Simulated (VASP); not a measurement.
# TiAu (P-6m2) in VASP: single point with PBEsol

Aim: the single point of TiAu with PBEsol.

Everything below comes from runs of VASP 6.6.1. Logs are shortened: lines on timing, memory, paths and dates and some standing lists are left out, and cuts for length are marked.

**1. The cell of the first run**

Symmetry: P-6m2, No. 187, hexagonal system. Conventional cell: a = 2.986 Å, b = 2.986 Å, c = 4.554 Å, α = 90.00°, β = 90.00°, γ = 120.00°. Within 3.8 Å of Ti (site symmetry -6m2) lie 6 Au at 2.86 Å and 6 Ti at 2.99 Å. Au (site symmetry -6m2) has 6 Ti at 2.86 Å and 6 Au at 2.99 Å within 3.8 Å.

**2. Single point, PBEsol**

The input, INCAR:

```
SYSTEM = TiAu
ALGO     = Normal         ! electronic algorithm
EDIFF    = 1E-6           ! SCF threshold, eV
ENCUT    = 520            ! plane-wave cutoff, eV
GGA      = PS             ! functional
ISIF     = 2              ! what is computed and relaxed
ISMEAR   = 1              ! smearing method
LASPH    = .True.         ! aspherical terms in the spheres
LCHARG   = .False.        ! write CHGCAR
LREAL    = .False.        ! projectors in reciprocal space
LWAVE    = .False.        ! write WAVECAR
NBANDS   = 18             ! bands
NELM     = 80             ! most SCF steps
PREC     = Accurate       ! precision mode
SIGMA    = 0.05           ! smearing width, eV
```

The input, KPOINTS:

```
k-points
0
Gamma
  10 10 6
  0 0 0
```

The input, POSCAR:

```
TiAu
1.0
    2.9864760000      0.0000000000      0.0000000000
   -1.4932380000      2.5863640000      0.0000000000
    0.0000000000      0.0000000000      4.5540180000
Ti Au
1 1
Direct
    0.0000000000      0.0000000000      0.0000000000
    0.3333333333      0.6666666667      0.5000000000
```

Potentials or basis: VASP PAW PBE potentials, release 64 (Ti_sv, Au).

Launch:

```console
$ cat potpaw_PBE.64/Ti_sv/POTCAR potpaw_PBE.64/Au/POTCAR > POTCAR
$ mpirun -np 1 vasp_std > vasp.out
```

OUTCAR:

```text
SYSTEM = TiAu
   EDIFF = 1E-6
   ENCUT = 520
   GGA = PS
   ISIF = 2
   ISMEAR = 1
   LASPH = .True.
   LREAL = .False.
   NELM = 80
   PREC = Accurate

 ion  position               nearest neighbor table
   1  0.000  0.000  0.000-   2 2.86   2 2.86   2 2.86   2 2.86   2 2.86   2 2.86
   2  0.333  0.667  0.500-   1 2.86   1 2.86   1 2.86   1 2.86   1 2.86   1 2.86

  LATTYP: Found a hexagonal cell.
 ALAT       =     2.9864760000
 C/A-ratio  =     1.5248801598

  Lattice vectors:

 A1 = (   2.9864760000,   0.0000000000,   0.0000000000)
 A2 = (  -1.4932380000,   2.5863640000,   0.0000000000)
 A3 = (   0.0000000000,   0.0000000000,   4.5540180000)

Analysis of symmetry for initial positions (statically):
=====================================================================
 Subroutine PRICEL returns:
 Original cell was already a primitive cell.

 Routine SETGRP: Setting up the symmetry group for a
 hexagonal supercell.

 Subroutine GETGRP returns: Found 12 space group operations
 (whereof 12 operations were pure point group operations)
 out of a pool of 24 trial point group operations.

The static configuration has the point symmetry D_3h.

Analysis of symmetry for dynamics (positions and initial velocities):
=====================================================================
 Subroutine PRICEL returns:
 Original cell was already a primitive cell.

 Routine SETGRP: Setting up the symmetry group for a
 hexagonal supercell.

 Subroutine GETGRP returns: Found 12 space group operations
 (whereof 12 operations were pure point group operations)
 out of a pool of 24 trial point group operations.

The dynamic configuration has the point symmetry D_3h.

 Subroutine INISYM returns: Found 12 space group operations
 (whereof 12 operations are pure point group operations),
 and found     1 'primitive' translations

----------------------------------------------------------------------------------------

                                     Primitive cell

  volume of cell :      35.1758

  direct lattice vectors                    reciprocal lattice vectors
     2.986476000  0.000000000  0.000000000     0.334842805  0.193321590  0.000000000
    -1.493238000  2.586364000  0.000000000     0.000000000  0.386643179  0.000000000
     0.000000000  0.000000000  4.554018000     0.000000000  0.000000000  0.219586308

  length of vectors
     2.986476000  2.986475927  4.554018000     0.386643170  0.386643179  0.219586308

  position of ions in fractional coordinates (direct lattice)
     0.000000000  0.000000000  0.000000000
     0.333333333  0.666666667  0.500000000

  ion indices of the primitive-cell ions
   primitive index   ion index
                 1           1
                 2           2

----------------------------------------------------------------------------------------

 KPOINTS: k-points

Automatic generation of k-mesh.
 Grid dimensions read from file:
 generate k-points for:   10   10    6

 Generating k-lattice:

  Cartesian coordinates                     Fractional coordinates (reciprocal lattice)
     0.033484280  0.019332159  0.000000000     0.100000000  0.000000000  0.000000000
     0.000000000  0.038664318  0.000000000     0.000000000  0.100000000  0.000000000
     0.000000000  0.000000000  0.036597718     0.000000000  0.000000000  0.166666667

  Length of vectors
     0.038664317  0.038664318  0.036597718

  Shift w.r.t. Gamma in fractional coordinates (k-lattice)
     0.000000000  0.000000000  0.000000000

 Subroutine IBZKPT returns following result:
 ===========================================

 Found     56 irreducible k-points:

 Following reciprocal coordinates:
            Coordinates               Weight
  0.000000  0.000000  0.000000      1.000000
  0.100000 -0.000000  0.000000      6.000000
  0.200000 -0.000000  0.000000      6.000000
  0.300000  0.000000  0.000000      6.000000
  0.400000  0.000000  0.000000      6.000000
  0.500000 -0.000000  0.000000      3.000000
[... 16 lines left out ...]
  0.300000  0.100000  0.166667     24.000000
  0.400000  0.100000  0.166667     24.000000
 [... further k-points ...]
   k-points           NKPTS =     56   k-points in BZ     NKDIM =     56   number of bands    NBANDS=     18
   number of dos      NEDOS =    301   number of ions     NIONS =      2
   total plane-waves  NPLWV =  20736
   dimension x,y,z NGX =    24 NGY =   24 NGZ =   36
   dimension x,y,z NGXF=    48 NGYF=   48 NGZF=   72
   ions per type =               1   1
   NGX,Y,Z   is equivalent  to a cutoff of  13.36, 13.36, 13.14 a.u.
   NGXF,Y,Z  is equivalent  to a cutoff of  26.72, 26.72, 26.28 a.u.
 SYSTEM =  TiAu
   PREC   = accura    normal or accurate (medium, high low for compatibility)
   ISTART =      0    job   : 0-new  1-cont  2-samecut
   ICHARG =      2    charge: 1-file 2-atom 10-const
   ISPIN  =      1    spin polarized calculation?
   LNONCOLLINEAR =      F non collinear calculations
   LSORBIT =      F    spin-orbit coupling
   LASPH  =      T    aspherical Exc in radial PAW
   ENCUT  =  520.0 eV  38.22 Ry    6.18 a.u.   5.55  5.55  8.47*2*pi/ulx,y,z
   NELM   =     80;   NELMIN=  2; NELMDL= -5     # of ELM steps
   EDIFF  = 0.1E-05   stopping-criterion for ELM
   LREAL  =      F    real-space projection
   EDIFFG = 0.1E-04   stopping-criterion for IOM
   NSW    =      0    number of steps for IOM
   IBRION =     -1    ionic relax: 0-MD 1-quasi-New 2-CG
   NFREE  =      0    steps in history (QN), initial steepest desc. (CG)
   ISIF   =      2    stress and relaxation
   ISYM   =      2    0-nonsym 1-usesym 2-fastsym
   POTIM  = 0.5000    time-step for ionic-motion
   TEBEG  =    0.0;   TEEND  =   0.0 temperature during run
   PSTRESS=    0.0 pullay stress
   NELECT =      23.0000    total number of electrons
   NUPDOWN=      -1.0000    fix difference up-down
   EMIN   =  10.00;   EMAX   =-10.00  energy-range for DOS
   EFERMI =   0.00;   METHOD = LEGACY
   ISMEAR =     1;   SIGMA  =   0.05  broadening in eV -4-tet -1-fermi 0-gaus
   EFERMI_NEDOS =   21; number of points for ismear=-14 and -15
   IALGO  =     38    algorithm
   IMIX   =      4    mixing-type and parameters
     AMIX     =   0.40;   BMIX     =  1.00
     AMIX_MAG =   1.60;   BMIX_MAG =  1.00
  volume/ion in A,a.u.               =      17.59       118.69
  Fermi-wavevector in a.u.,A,eV,Ry     =   1.420920  2.685150 27.470350  2.019014
  Thomas-Fermi vector in A             =   2.541784
   LORBIT       =      0    0 simple, 1 ext, 2 COOP (PROOUT), +10 PAW based schemes
   GGA     = PS    functional components
   LHFCALC =     F    Hartree Fock is set to
   AEXX    =    0.0000 exact exchange contribution
   IVDW    =     0    specifies the selected vdW correction
   LEPSILON=     F    determine dielectric tensor
   LRPA    =     F    only Hartree local field effects (RPA)
 non-spin polarized calculation
 Methfessel and Paxton  Order N= 1 SIGMA  =   0.05
  energy-cutoff  :      520.00
  volume of cell :       35.18
 maximum number of plane-waves:      1000
 NGX is ok and might be reduce to    24
   NGX = 11   NGY = 11   NGZ = 17

 number of electron      23.0000007 magnetization

 Free energy of the ion-electron system (eV)
  ---------------------------------------------------
  ext. energy  EPLUGINS =         0.00000000
  ---------------------------------------------------
  free energy    TOTEN  =       -12.56594926 eV

  energy without entropy =      -12.56538444  energy(sigma->0) =      -12.56576099

 E-fermi :   8.7293     XC(G=0): -12.1360

 val. band max:        8.7242491027   @ k =   0.0000   0.0000   0.1667
 cond. band min:       8.7406820177   @ k =   0.3000   0.0000   0.3333
 fundamental gap:      0.0164329150
 Fermi energy:         8.7293276557

 k-point     1 :       0.0000    0.0000    0.0000
  band No.  band energies     occupation
      1     -48.1266      2.00000
      2     -24.5808      2.00000
      3     -24.1972      2.00000
      4     -24.1972      2.00000
      5       0.0734      2.00000
      6       2.6331      2.00000
[... 10 lines left out ...]
     17      15.1144      0.00000
     18      22.6021      0.00000

 k-point     2 :       0.1000   -0.0000    0.0000
  band No.  band energies     occupation
      1     -48.1209      2.00000
      2     -24.5755      2.00000
      3     -24.2361      2.00000
      4     -24.2061      2.00000
      5       0.3638      2.00000
      6       2.7603      2.00000
[... 10 lines left out ...]
     17      15.1002      0.00000
     18      22.3288      0.00000

 k-point     3 :       0.2000   -0.0000    0.0000
  band No.  band energies     occupation
      1     -48.1061      2.00000
      2     -24.5616      2.00000
      3     -24.3371      2.00000
      4     -24.2293      2.00000
      5       1.1593      2.00000
      6       3.0295      2.00000
[... 10 lines left out ...]
     17      15.0763      0.00000
     18      19.5771      0.00000

 k-point     4 :       0.3000    0.0000    0.0000
  band No.  band energies     occupation
      1     -48.0878      2.00000
      2     -24.5443      2.00000
      3     -24.4601      2.00000
      4     -24.2579      2.00000
      5       2.0279      2.00000
      6       3.1827      2.00000
[... 10 lines left out ...]
     17      15.1245      0.00000
     18      16.3791      0.00000

 k-point     5 :       0.4000    0.0000    0.0000
  band No.  band energies     occupation
      1     -48.0729      2.00000
      2     -24.5582      2.00000
      3     -24.5302      2.00000
      4     -24.2809      2.00000
      5       2.2040      2.00000
      6       3.1401      2.00000
[... 10 lines left out ...]
     17      15.5042      0.00000
     18      16.1175      0.00000

 k-point     6 :       0.5000   -0.0000    0.0000
  band No.  band energies     occupation
      1     -48.0672      2.00000
      2     -24.5954      2.00000
      3     -24.5249      2.00000
      4     -24.2897      2.00000
      5       2.1665      2.00000
      6       2.9995      2.00000
[... 10 lines left out ...]
     17      15.8854      0.00000
     18      17.0440      0.00000

 k-point     7 :       0.1000    0.1000    0.0000
  band No.  band energies     occupation
      1     -48.1107      2.00000
      2     -24.5659      2.00000
      3     -24.3032      2.00000
      4     -24.2250      2.00000
      5       0.9157      2.00000
      6       2.9787      2.00000
[... 10 lines left out ...]
     17      15.0832      0.00000
     18      20.9694      0.00000

 k-point     8 :       0.2000    0.1000    0.0000
  band No.  band energies     occupation
      1     -48.0941      2.00000
      2     -24.5503      2.00000
      3     -24.4082      2.00000
      4     -24.2579      2.00000
      5       1.8528      2.00000
      6       3.1999      2.00000
[... 10 lines left out ...]
     17      15.1143      0.00000
     18      17.9117      0.00000
[... 229 lines left out ...]
     17      14.5323      0.00000
     18      17.5077      0.00000

 k-point    20 :       0.5000   -0.0000    0.1667
  band No.  band energies     occupation
      1     -48.0672      2.00000
      2     -24.5947      2.00000
      3     -24.5248      2.00000
      4     -24.2899      2.00000
      5       2.1735      2.00000
      6       2.8933      2.00000
[... 10 lines left out ...]
     17      14.9978      0.00000
     18      16.8721      0.00000

 k-point    21 :       0.1000    0.1000    0.1667
  band No.  band energies     occupation
      1     -48.1106      2.00000
      2     -24.5679      2.00000
      3     -24.3030      2.00000
      4     -24.2251      2.00000
      5       1.0876      2.00000
      6       3.0593      2.00000
[... 10 lines left out ...]
     17      16.4802      0.00000
     18      21.1192      0.00000

 k-point    22 :       0.2000    0.1000    0.1667
  band No.  band energies     occupation
      1     -48.0941      2.00000
      2     -24.5515      2.00000
      3     -24.4078      2.00000
      4     -24.2580      2.00000
      5       1.9820      2.00000
      6       3.2490      2.00000
[... 10 lines left out ...]
     17      16.7306      0.00000
     18      18.2649      0.00000

 k-point    23 :       0.3000    0.1000    0.1667
  band No.  band energies     occupation
      1     -48.0775      2.00000
      2     -24.5351      2.00000
      3     -24.5108      2.00000
      4     -24.2912      2.00000
      5       2.4460      2.00000
      6       3.1756      2.00000
[... 10 lines left out ...]
     17      15.0999      0.00000
     18      17.6817      0.00000

 k-point    24 :       0.4000    0.1000    0.1667
  band No.  band energies     occupation
      1     -48.0672      2.00000
      2     -24.5739      2.00000
      3     -24.5249      2.00000
      4     -24.3116      2.00000
      5       2.3894      2.00000
      6       2.9830      2.00000
[... 10 lines left out ...]
     17      15.0151      0.00000
     18      17.3190      0.00000

 [... further k-points ...]

------------------------ aborting loop because EDIFF is reached ----------------------------------------

  FORCE on cell =-STRESS in cart. coord.  units (eV):
  Direction    XX          YY          ZZ          XY          YZ          ZX
  --------------------------------------------------------------------------------------
  -------------------------------------------------------------------------------------
  Total       -1.6261003     -1.6261002     -1.6920668      0.0000000      0.0000000      0.0000000
  in kB      -74.0652481    -74.0652433    -77.0698780      0.0000000      0.0000000      0.0000000
  external PRESSURE =     -75.0667898 kB  Pullay stress =       0.0000000 kB

 VOLUME and BASIS-vectors are now :
 -----------------------------------------------------------------------------
  energy-cutoff  :      520.00
  volume of cell :       35.18
      direct lattice vectors                 reciprocal lattice vectors
     2.986476000  0.000000000  0.000000000     0.334842805  0.193321590  0.000000000
    -1.493238000  2.586364000  0.000000000     0.000000000  0.386643179  0.000000000
     0.000000000  0.000000000  4.554018000     0.000000000  0.000000000  0.219586308

 POSITION                                       TOTAL-FORCE (eV/Angst)
 -----------------------------------------------------------------------------------
      0.00000      0.00000      0.00000        -0.000000      0.000000      0.000000
     -0.00000      1.72424      2.27701         0.000000      0.000000      0.000000
 -----------------------------------------------------------------------------------
    total drift:                                0.000000     -0.000000     -0.000000

  FREE ENERGIE OF THE ION-ELECTRON SYSTEM (eV)
  ---------------------------------------------------
  free  energy   TOTEN  =       -12.5659492588 eV

  energy  without entropy=      -12.5653844392  energy(sigma->0) =      -12.56576099
```

Run time: 42 s. Hardware: 1 thread of AMD EPYC 7R13, shared host; peak memory 0.15 GiB.

What came out:

```yaml
Free_energy: -12.5659 eV
Pressure: -7.5 GPa
```

Caveat: the PAW data sets were made with another functional, which shifts forces and pressure a little; spin-orbit coupling is left out, which moves the levels of the heavy elements.
